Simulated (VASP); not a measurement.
Here is a VASP 6.6.1 calculation.

The input INCAR:

```
SYSTEM = Cs2LiSbCl6
PREC = Accurate
ENCUT = 600
EDIFF = 1E-6
ISMEAR = 0
SIGMA = 0.05
LREAL = .False.
LASPH = .True.
NELM = 100
ALGO = Normal
ISIF = 3
LWAVE = .False.
LCHARG = .False.
GGA = PS
IBRION = 2
NSW = 100
EDIFFG = -0.008
```

KPOINTS

```
regular mesh
0
Gamma
  4 4 4
  0 0 0
```

File POSCAR:

```
Cs2LiSbCl6
1.0
    0.0000000000      5.2046216727      5.2046216727
    5.2046216727      0.0000000000      5.2046216727
    5.2046216727      5.2046216727      0.0000000000
Cs Li Sb Cl
2 1 1 6
Direct
    0.7500000000      0.7500000000      0.7500000000
    0.2500000000      0.2500000000      0.2500000000
    0.5000000000      0.5000000000      0.5000000000
    0.0000000000      0.0000000000      0.0000000000
    0.7321569218      0.2678430782      0.2390225396
    0.2534328089      0.2534328089      0.7465671911
    0.2678430782      0.7321569218      0.7609774604
    0.2390225396      0.7609774604      0.2678430782
    0.7609774604      0.2390225396      0.7321569218
    0.7465671911      0.7465671911      0.2534328089
```

Potentials or basis: VASP PAW PBE potentials, release 64 (Cs_sv, Li_sv, Sb, Cl).

The run is started by

```bash
$ cat potpaw_PBE.64/Cs_sv/POTCAR potpaw_PBE.64/Li_sv/POTCAR potpaw_PBE.64/Sb/POTCAR potpaw_PBE.64/Cl/POTCAR > POTCAR
$ mpirun -np 1 vasp_std > vasp.out
```

Task: Estimate the band gap on the k mesh.

Result: 2.85 eV (least direct gap 3.26 eV).

Task: Predict the space group after relaxing (to 0.1 Å).

Result: Fm-3m (No. 225).

Task: What does it give for the relaxed cell?

Result: a = 7.356 Å, b = 7.356 Å, c = 7.360 Å, α = 59.99°, β = 59.99°, γ = 60.03°.

Task: Estimate the relaxed volume.

Result: 28.16 Å³/atom.

Forces on the atoms (eV/Å):
```
Cs   0.000  0.000  0.000
Cs   0.000  0.000  0.000
Li   0.000  0.000  0.000
Sb   0.000  0.000  0.000
Cl   0.005  0.003  0.000
Cl   0.000  0.000  0.000
Cl  -0.005 -0.003  0.000
Cl  -0.003  0.005  0.000
Cl   0.003 -0.005  0.000
Cl   0.000  0.000  0.000
```

Caveat: the cutoff is under 1.25 times the usual one of these potentials, so pressure, stress and relaxed cells hold a basis-set (Pulay) error; the PAW data sets were made with another functional, which shifts forces and pressure a little; spin-orbit coupling is left out, which moves the levels of the heavy elements. A k mesh can miss the band edges.

Timing: the PBEsol cell relaxation behind this (10 atoms in its input) took 33 min of wall time on one MPI rank of AMD EPYC 9R45 (Zen 5). The host was shared with other jobs, which can slow a run.
